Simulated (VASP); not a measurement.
# LuNi4Sn: single point with PBEsol

Crystal: LuNi4Sn.

```
CELL_PARAMETERS angstrom
6.89670 0.00000 0.00000
0.00000 -6.89670 0.00000
0.00000 0.00000 -6.89670
ATOMIC_POSITIONS crystal
Lu 0.00000 0.00000 0.00000
Lu 0.50000 0.50000 0.00000
Lu 0.50000 0.00000 0.50000
Lu 0.00000 0.50000 0.50000
Ni 0.62473 0.12473 0.87527
Ni 0.12473 0.62473 0.87527
Ni 0.12473 0.12473 0.37527
Ni 0.62473 0.62473 0.37527
Ni 0.62473 0.87527 0.12473
Ni 0.12473 0.37527 0.12473
Ni 0.12473 0.87527 0.62473
Ni 0.62473 0.37527 0.62473
Ni 0.37527 0.12473 0.12473
Ni 0.87527 0.62473 0.12473
Ni 0.87527 0.12473 0.62473
Ni 0.37527 0.62473 0.62473
Ni 0.37527 0.87527 0.87527
Ni 0.87527 0.37527 0.87527
Ni 0.87527 0.87527 0.37527
Ni 0.37527 0.37527 0.37527
Sn 0.75000 0.75000 0.75000
Sn 0.25000 0.25000 0.75000
Sn 0.25000 0.75000 0.25000
Sn 0.75000 0.25000 0.25000
```

```json
{
  "Program": "VASP 6.6.1",
  "Task": "single point",
  "Functional": "PBEsol",
  "Potentials or basis": "VASP PAW PBE potentials, release 64 (Lu, Ni, Sn_d)",
  "Cutoff": "520 eV",
  "k mesh": "3 × 3 × 3",
  "Occupations": "gaussian, width 0.05 eV",
  "Spin": "no spin polarisation",
  "Dipole correction": "no",
  "Further INCAR settings": "LREAL = Auto; ALGO = Normal; EDIFF = 1e-07; NBANDS = 176"
}
```

```json
{
  "Pressure": "0.2 GPa",
  "Largest force": "0.008 eV/Å",
  "Band gap on the k mesh": "zero (bands 158 and 159 overlap by 0.22 eV)"
}
```

Forces on the atoms (eV/Å):
```
Lu   0.000  0.000  0.000
Lu   0.000  0.000  0.000
Lu   0.000  0.000  0.000
Lu   0.000  0.000  0.000
Ni  -0.004  0.004 -0.004
Ni  -0.004  0.004 -0.004
Ni  -0.004  0.004 -0.004
Ni  -0.004  0.004 -0.004
Ni  -0.004 -0.004  0.004
Ni  -0.004 -0.004  0.004
Ni  -0.004 -0.004  0.004
Ni  -0.004 -0.004  0.004
Ni   0.004  0.004  0.004
Ni   0.004  0.004  0.004
Ni   0.004  0.004  0.004
Ni   0.004  0.004  0.004
Ni   0.004 -0.004 -0.004
Ni   0.004 -0.004 -0.004
Ni   0.004 -0.004 -0.004
Ni   0.004 -0.004 -0.004
Sn   0.000  0.000  0.000
Sn   0.000  0.000  0.000
Sn   0.000  0.000  0.000
Sn   0.000  0.000  0.000
```

Levels at points of the mesh, in eV from the Fermi level:
| k point | band 153 | band 154 | band 155 | band 156 | band 157 | band 158 | band 159 | band 160 | band 161 | band 162 |
| --- | --- | --- | --- | --- | --- | --- | --- | --- | --- | --- |
| (0.00, 0.00, 0.00) | -0.72 | -0.72 | -0.43 | 0.10 | 0.10 | 0.10 | 0.40 | 0.40 | 0.40 | 0.61 |

Run time: 5.4 min on 1 thread of Intel(R) Xeon(R) 6975P-C (Granite Rapids) (shared host), peak memory 0.49 GiB.

Caveat: the PAW data sets were made with another functional, which shifts forces and pressure a little; spin-orbit coupling is left out, which moves the levels of the heavy elements. Spin polarisation is off, so any magnetic state and its effect on volume and gap are missing.
